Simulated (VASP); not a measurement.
# RbBH4 (F-43m) in VASP: single point with r2SCAN

Aim: the single point of RbBH4 with r2SCAN.

All numbers are computed with VASP 6.6.1; they aren't measurements. Logs are shortened: lines on timing, memory, paths and dates and some standing lists are left out, and cuts for length are marked.

### 1 The cell of the first run

Symmetry: F-43m, No. 216, cubic system. The conventional cell has a = 6.906 Å, b = 6.906 Å, c = 6.906 Å, α = 90.00°, β = 90.00°, γ = 90.00°. Within 3.8 Å of Rb (site symmetry -43m) lie 12 H at 2.92 Å and 6 B at 3.45 Å. B (site symmetry -43m) has 4 H at 1.23 Å within 1.6 Å. Within 1.6 Å of H (site symmetry 3m) lie 1 B at 1.23 Å.

### 2 Single point, r2SCAN

File POSCAR:

```
RbBH4
1.0
    0.0000000000      3.4532400000      3.4532400000
    3.4532400000      0.0000000000      3.4532400000
    3.4532400000      3.4532400000      0.0000000000
Rb B H
1 1 4
Direct
    0.0000000000      0.0000000000      0.0000000000
    0.5000000000      0.5000000000      0.5000000000
    0.6024150000      0.6024150000      0.6024150000
    0.1927540000      0.6024150000      0.6024150000
    0.6024150000      0.6024150000      0.1927540000
    0.6024150000      0.1927540000      0.6024150000
```

File INCAR.step1:

```
  ALGO = Normal
  EDIFF = 1E-4
  ENCUT = 520
  GGA = PE
  ISMEAR = 0
  LASPH = True
  LCHARG = False
  LREAL = False
  LWAVE = True
  NBANDS = 17
  NELM = 80
  PREC = Accurate
  SIGMA = 0.01
```

File INCAR.step2:

```
  ALGO = Normal
  EDIFF = 1E-7
  ENCUT = 520
  ISIF = 2
  ISMEAR = 0
  ISTART = 1
  LASPH = True
  LCHARG = True
  LELF = True
  LMIXTAU = True
  LREAL = False
  LVHAR = True
  LWAVE = False
  METAGGA = R2SCAN
  NBANDS = 17
  NELM = 80
  PREC = Accurate
  SIGMA = 0.01
```

File KPOINTS:

```
k-points
0
Gamma
  6 6 6
```

Potentials or basis: VASP PAW PBE potentials, release 64 (Rb_sv, B, H).

On the command line:

```console
cat potpaw_PBE.64/Rb_sv/POTCAR potpaw_PBE.64/B/POTCAR potpaw_PBE.64/H/POTCAR > POTCAR
cp INCAR.step1 INCAR
mpirun -np 1 vasp_std > vasp.out
cp INCAR.step2 INCAR
mpirun -np 1 vasp_std > vasp.out
```

OUTCAR:

```text
EDIFF = 1E-7
   ENCUT = 520
   ISIF = 2
   ISMEAR = 0
   ISTART = 1
   LASPH = True
   LREAL = False
   METAGGA = R2SCAN
   NELM = 80
   PREC = Accurate

 ion  position               nearest neighbor table
   1  0.000  0.000  0.000-   5 2.92   6 2.92   4 2.92   5 2.92   4 2.92   6 2.92   3 2.92   3 2.92
                             3 2.92   4 2.92   5 2.92   6 2.92   2 3.45   2 3.45   2 3.45   2 3.45
   2  0.500  0.500  0.500-   3 1.23   4 1.23   5 1.23   6 1.23   1 3.45   1 3.45   1 3.45   1 3.45
                             1 3.45   1 3.45
   3  0.602  0.602  0.602-   2 1.23   1 2.92   1 2.92   1 2.92
   4  0.193  0.602  0.602-   2 1.23   1 2.92   1 2.92   1 2.92
   5  0.602  0.602  0.193-   2 1.23   1 2.92   1 2.92   1 2.92
   6  0.602  0.193  0.602-   2 1.23   1 2.92   1 2.92   1 2.92

  LATTYP: Found a face centered cubic cell.
 ALAT       =     6.9064800000

  Lattice vectors:

 A1 = (   0.0000000000,   3.4532400000,   3.4532400000)
 A2 = (   3.4532400000,   0.0000000000,   3.4532400000)
 A3 = (   3.4532400000,   3.4532400000,   0.0000000000)

Analysis of symmetry for initial positions (statically):
=====================================================================
 Subroutine PRICEL returns:
 Original cell was already a primitive cell.

 Routine SETGRP: Setting up the symmetry group for a
 face centered cubic supercell.

 Subroutine GETGRP returns: Found 24 space group operations
 (whereof 24 operations were pure point group operations)
 out of a pool of 48 trial point group operations.

The static configuration has the point symmetry T_d .

Analysis of symmetry for dynamics (positions and initial velocities):
=====================================================================
 Subroutine PRICEL returns:
 Original cell was already a primitive cell.

 Routine SETGRP: Setting up the symmetry group for a
 face centered cubic supercell.

 Subroutine GETGRP returns: Found 24 space group operations
 (whereof 24 operations were pure point group operations)
 out of a pool of 48 trial point group operations.

The dynamic configuration has the point symmetry T_d .

 Subroutine INISYM returns: Found 24 space group operations
 (whereof 24 operations are pure point group operations),
 and found     1 'primitive' translations

----------------------------------------------------------------------------------------

                                     Primitive cell

  volume of cell :      82.3589

  direct lattice vectors                    reciprocal lattice vectors
     0.000000000  3.453240000  3.453240000    -0.144791558  0.144791558  0.144791558
     3.453240000  0.000000000  3.453240000     0.144791558 -0.144791558  0.144791558
     3.453240000  3.453240000  0.000000000     0.144791558  0.144791558 -0.144791558

  length of vectors
     4.883618842  4.883618842  4.883618842     0.250786335  0.250786335  0.250786335

  position of ions in fractional coordinates (direct lattice)
     0.000000000  0.000000000  0.000000000
     0.500000000  0.500000000  0.500000000
     0.602415000  0.602415000  0.602415000
     0.192754000  0.602415000  0.602415000
     0.602415000  0.602415000  0.192754000
     0.602415000  0.192754000  0.602415000

  ion indices of the primitive-cell ions
   primitive index   ion index
                 1           1
                 2           2
                 3           3
                 4           4
                 5           5
                 6           6

----------------------------------------------------------------------------------------

 KPOINTS: k-points

Automatic generation of k-mesh.
 Grid dimensions read from file:
 generate k-points for:    6    6    6

 Generating k-lattice:

  Cartesian coordinates                     Fractional coordinates (reciprocal lattice)
    -0.024131926  0.024131926  0.024131926     0.166666667  0.000000000  0.000000000
     0.024131926 -0.024131926  0.024131926     0.000000000  0.166666667  0.000000000
     0.024131926  0.024131926 -0.024131926     0.000000000  0.000000000  0.166666667

  Length of vectors
     0.041797723  0.041797723  0.041797723

  Shift w.r.t. Gamma in fractional coordinates (k-lattice)
     0.000000000  0.000000000  0.000000000

 Subroutine IBZKPT returns following result:
 ===========================================

 Found     16 irreducible k-points:

 Following reciprocal coordinates:
            Coordinates               Weight
  0.000000  0.000000  0.000000      1.000000
  0.166667  0.000000  0.000000      8.000000
  0.333333  0.000000  0.000000      8.000000
  0.500000  0.000000  0.000000      4.000000
  0.166667  0.166667  0.000000      6.000000
  0.333333  0.166667  0.000000     24.000000
[... 8 lines left out ...]
 -0.333333  0.333333  0.166667     24.000000
 -0.333333  0.500000  0.166667     12.000000
   k-points           NKPTS =     16   k-points in BZ     NKDIM =     16   number of bands    NBANDS=     17
   number of dos      NEDOS =    301   number of ions     NIONS =      6
   total plane-waves  NPLWV =  46656
   dimension x,y,z NGX =    36 NGY =   36 NGZ =   36
   dimension x,y,z NGXF=    72 NGYF=   72 NGZF=   72
   ions per type =               1   1   4
   NGX,Y,Z   is equivalent  to a cutoff of  12.25, 12.25, 12.25 a.u.
   NGXF,Y,Z  is equivalent  to a cutoff of  24.51, 24.51, 24.51 a.u.
 SYSTEM =  unknown system
   PREC   = accura    normal or accurate (medium, high low for compatibility)
   ISTART =      1    job   : 0-new  1-cont  2-samecut
   ICHARG =      0    charge: 1-file 2-atom 10-const
   ISPIN  =      1    spin polarized calculation?
   LNONCOLLINEAR =      F non collinear calculations
   LSORBIT =      F    spin-orbit coupling
   LASPH  =      T    aspherical Exc in radial PAW
   ENCUT  =  520.0 eV  38.22 Ry    6.18 a.u.   9.08  9.08  9.08*2*pi/ulx,y,z
   NELM   =     80;   NELMIN=  2; NELMDL=  0     # of ELM steps
   EDIFF  = 0.1E-06   stopping-criterion for ELM
   LREAL  =      F    real-space projection
   EDIFFG = 0.1E-05   stopping-criterion for IOM
   NSW    =      0    number of steps for IOM
   IBRION =     -1    ionic relax: 0-MD 1-quasi-New 2-CG
   NFREE  =      0    steps in history (QN), initial steepest desc. (CG)
   ISIF   =      2    stress and relaxation
   ISYM   =      2    0-nonsym 1-usesym 2-fastsym
   POTIM  = 0.5000    time-step for ionic-motion
   TEBEG  =    0.0;   TEEND  =   0.0 temperature during run
   PSTRESS=    0.0 pullay stress
   NELECT =      16.0000    total number of electrons
   NUPDOWN=      -1.0000    fix difference up-down
   EMIN   =  10.00;   EMAX   =-10.00  energy-range for DOS
   EFERMI =   0.00;   METHOD = LEGACY
   ISMEAR =     0;   SIGMA  =   0.01  broadening in eV -4-tet -1-fermi 0-gaus
   EFERMI_NEDOS =   21; number of points for ismear=-14 and -15
   IALGO  =     38    algorithm
   IMIX   =      4    mixing-type and parameters
     AMIX     =   0.40;   BMIX     =  1.00
     AMIX_MAG =   1.60;   BMIX_MAG =  1.00
  volume/ion in A,a.u.               =      13.73        92.63
  Fermi-wavevector in a.u.,A,eV,Ry     =   0.948152  1.791748 12.231537  0.898993
  Thomas-Fermi vector in A             =   2.076313
   LORBIT       =      0    0 simple, 1 ext, 2 COOP (PROOUT), +10 PAW based schemes
   METAGGA = R2SCAN    functional components
   LHFCALC =     F    Hartree Fock is set to
   AEXX    =    0.0000 exact exchange contribution
   IVDW    =     0    specifies the selected vdW correction
   LEPSILON=     F    determine dielectric tensor
   LRPA    =     F    only Hartree local field effects (RPA)
 non-spin polarized calculation
 Gauss-broadening in eV      SIGMA  =   0.01
  energy-cutoff  :      520.00
  volume of cell :       82.36
 maximum number of plane-waves:      2252
   NGX = 19   NGY = 19   NGZ = 19

 number of electron      15.9999999 magnetization

 Free energy of the ion-electron system (eV)
  ---------------------------------------------------
  ext. energy  EPLUGINS =         0.00000000
  ---------------------------------------------------
  free energy    TOTEN  =       -37.78552345 eV

  energy without entropy =      -37.78552345  energy(sigma->0) =      -37.78552345

 E-fermi :  -3.7243     XC(G=0):  -7.6337

 val. band max:       -3.7962181083   @ k =   0.0000   0.0000   0.0000
 cond. band min:       2.6773017149   @ k =   0.5000   0.5000   0.0000
 fundamental gap:      6.4735198232
 Fermi energy:        -3.7243044621

 k-point     1 :       0.0000    0.0000    0.0000
  band No.  band energies     occupation
      1     -28.1587      2.00000
      2     -11.6847      2.00000
      3     -11.6847      2.00000
      4     -11.6847      2.00000
      5      -9.8208      2.00000
      6      -3.7962      2.00000
[... 9 lines left out ...]
     16      11.7776      0.00000
     17      11.7776      0.00000

 k-point     2 :       0.1667    0.0000    0.0000
  band No.  band energies     occupation
      1     -28.1566      2.00000
      2     -11.8011      2.00000
      3     -11.6875      2.00000
      4     -11.6875      2.00000
      5      -9.6260      2.00000
      6      -4.0742      2.00000
[... 9 lines left out ...]
     16      10.4417      0.00000
     17      11.0102      0.00000

 k-point     3 :       0.3333    0.0000    0.0000
  band No.  band energies     occupation
      1     -28.1525      2.00000
      2     -11.9913      2.00000
      3     -11.6928      2.00000
      4     -11.6928      2.00000
      5      -9.2597      2.00000
      6      -4.6012      2.00000
[... 232 lines left out ...]
 k-point    15 :      -0.3333    0.3333    0.1667
  band No.  band energies     occupation
      1     -28.1484      2.00000
      2     -11.9328      2.00000
      3     -11.7893      2.00000
      4     -11.7427      2.00000
      5      -9.2354      2.00000
      6      -4.6256      2.00000
[... 9 lines left out ...]
     16       9.0134      0.00000
     17       9.7431      0.00000

 k-point    16 :      -0.3333    0.5000    0.1667
  band No.  band energies     occupation
      1     -28.1478      2.00000
      2     -11.8542      2.00000
      3     -11.8063      2.00000
      4     -11.7871      2.00000
      5      -9.3315      2.00000
      6      -4.5378      2.00000
[... 9 lines left out ...]
     16       9.0916      0.00000
     17       9.4373      0.00000

------------------------ aborting loop because EDIFF is reached ----------------------------------------

  FORCE on cell =-STRESS in cart. coord.  units (eV):
  Direction    XX          YY          ZZ          XY          YZ          ZX
  --------------------------------------------------------------------------------------
  -------------------------------------------------------------------------------------
  Total        0.0481077      0.0481077      0.0481077      0.0000000     -0.0000000      0.0000000
  in kB        0.9358681      0.9358681      0.9358681      0.0000000     -0.0000000      0.0000000
  external PRESSURE =       0.9358681 kB  Pullay stress =       0.0000000 kB

 VOLUME and BASIS-vectors are now :
 -----------------------------------------------------------------------------
  energy-cutoff  :      520.00
  volume of cell :       82.36
      direct lattice vectors                 reciprocal lattice vectors
     0.000000000  3.453240000  3.453240000    -0.144791558  0.144791558  0.144791558
     3.453240000  0.000000000  3.453240000     0.144791558 -0.144791558  0.144791558
     3.453240000  3.453240000  0.000000000     0.144791558  0.144791558 -0.144791558

 POSITION                                       TOTAL-FORCE (eV/Angst)
 -----------------------------------------------------------------------------------
      0.00000      0.00000      0.00000        -0.000000     -0.000000     -0.000000
      3.45324      3.45324      3.45324        -0.000000     -0.000000     -0.000000
      4.16057      4.16057      4.16057         0.001648      0.001648      0.001648
      4.16057      2.74591      2.74591         0.001648     -0.001648     -0.001648
      2.74591      2.74591      4.16057        -0.001648     -0.001648      0.001648
      2.74591      4.16057      2.74591        -0.001648      0.001648     -0.001648
 -----------------------------------------------------------------------------------
    total drift:                                0.000382      0.000382      0.000381

  FREE ENERGIE OF THE ION-ELECTRON SYSTEM (eV)
  ---------------------------------------------------
  free  energy   TOTEN  =       -37.7855234457 eV

  energy  without entropy=      -37.7855234457  energy(sigma->0) =      -37.78552345
```

Run time: 42 s. Hardware: 1 thread of Intel Xeon 6975P-C (Granite Rapids), shared host; peak memory 0.22 GiB.

Results:

- Free energy: -37.7855 eV
- Pressure: 0.1 GPa
- Band gap on the k mesh: 6.47 eV (least direct gap 6.58 eV)

Forces in eV/Å, atoms in the order of the input:
```
Rb   0.000  0.000  0.000
B    0.000  0.000  0.000
H    0.002  0.002  0.002
H    0.002 -0.002 -0.002
H   -0.002 -0.002  0.002
H   -0.002  0.002 -0.002
```

Levels at points of the mesh, in eV from the valence-band top:
```
           k point  band 4  band 5  band 6  band 7  band 8  band 9  band 10  band 11  band 12  band 13
(0.00, 0.00, 0.00)   -7.89   -6.02    0.00    0.00    0.00    6.91     8.23     8.23     8.23     9.96
(0.50, 0.00, 0.00)   -7.90   -5.28   -1.06   -0.24   -0.24    7.76     9.11    10.45    10.45    10.92
(0.50, 0.50, 0.00)   -7.96   -5.66   -0.74   -0.11   -0.11    6.47     9.25    10.48    11.20    11.85
```

Caveat: the PAW data sets were made with another functional, which shifts forces and pressure a little. A k mesh can miss the band edges.
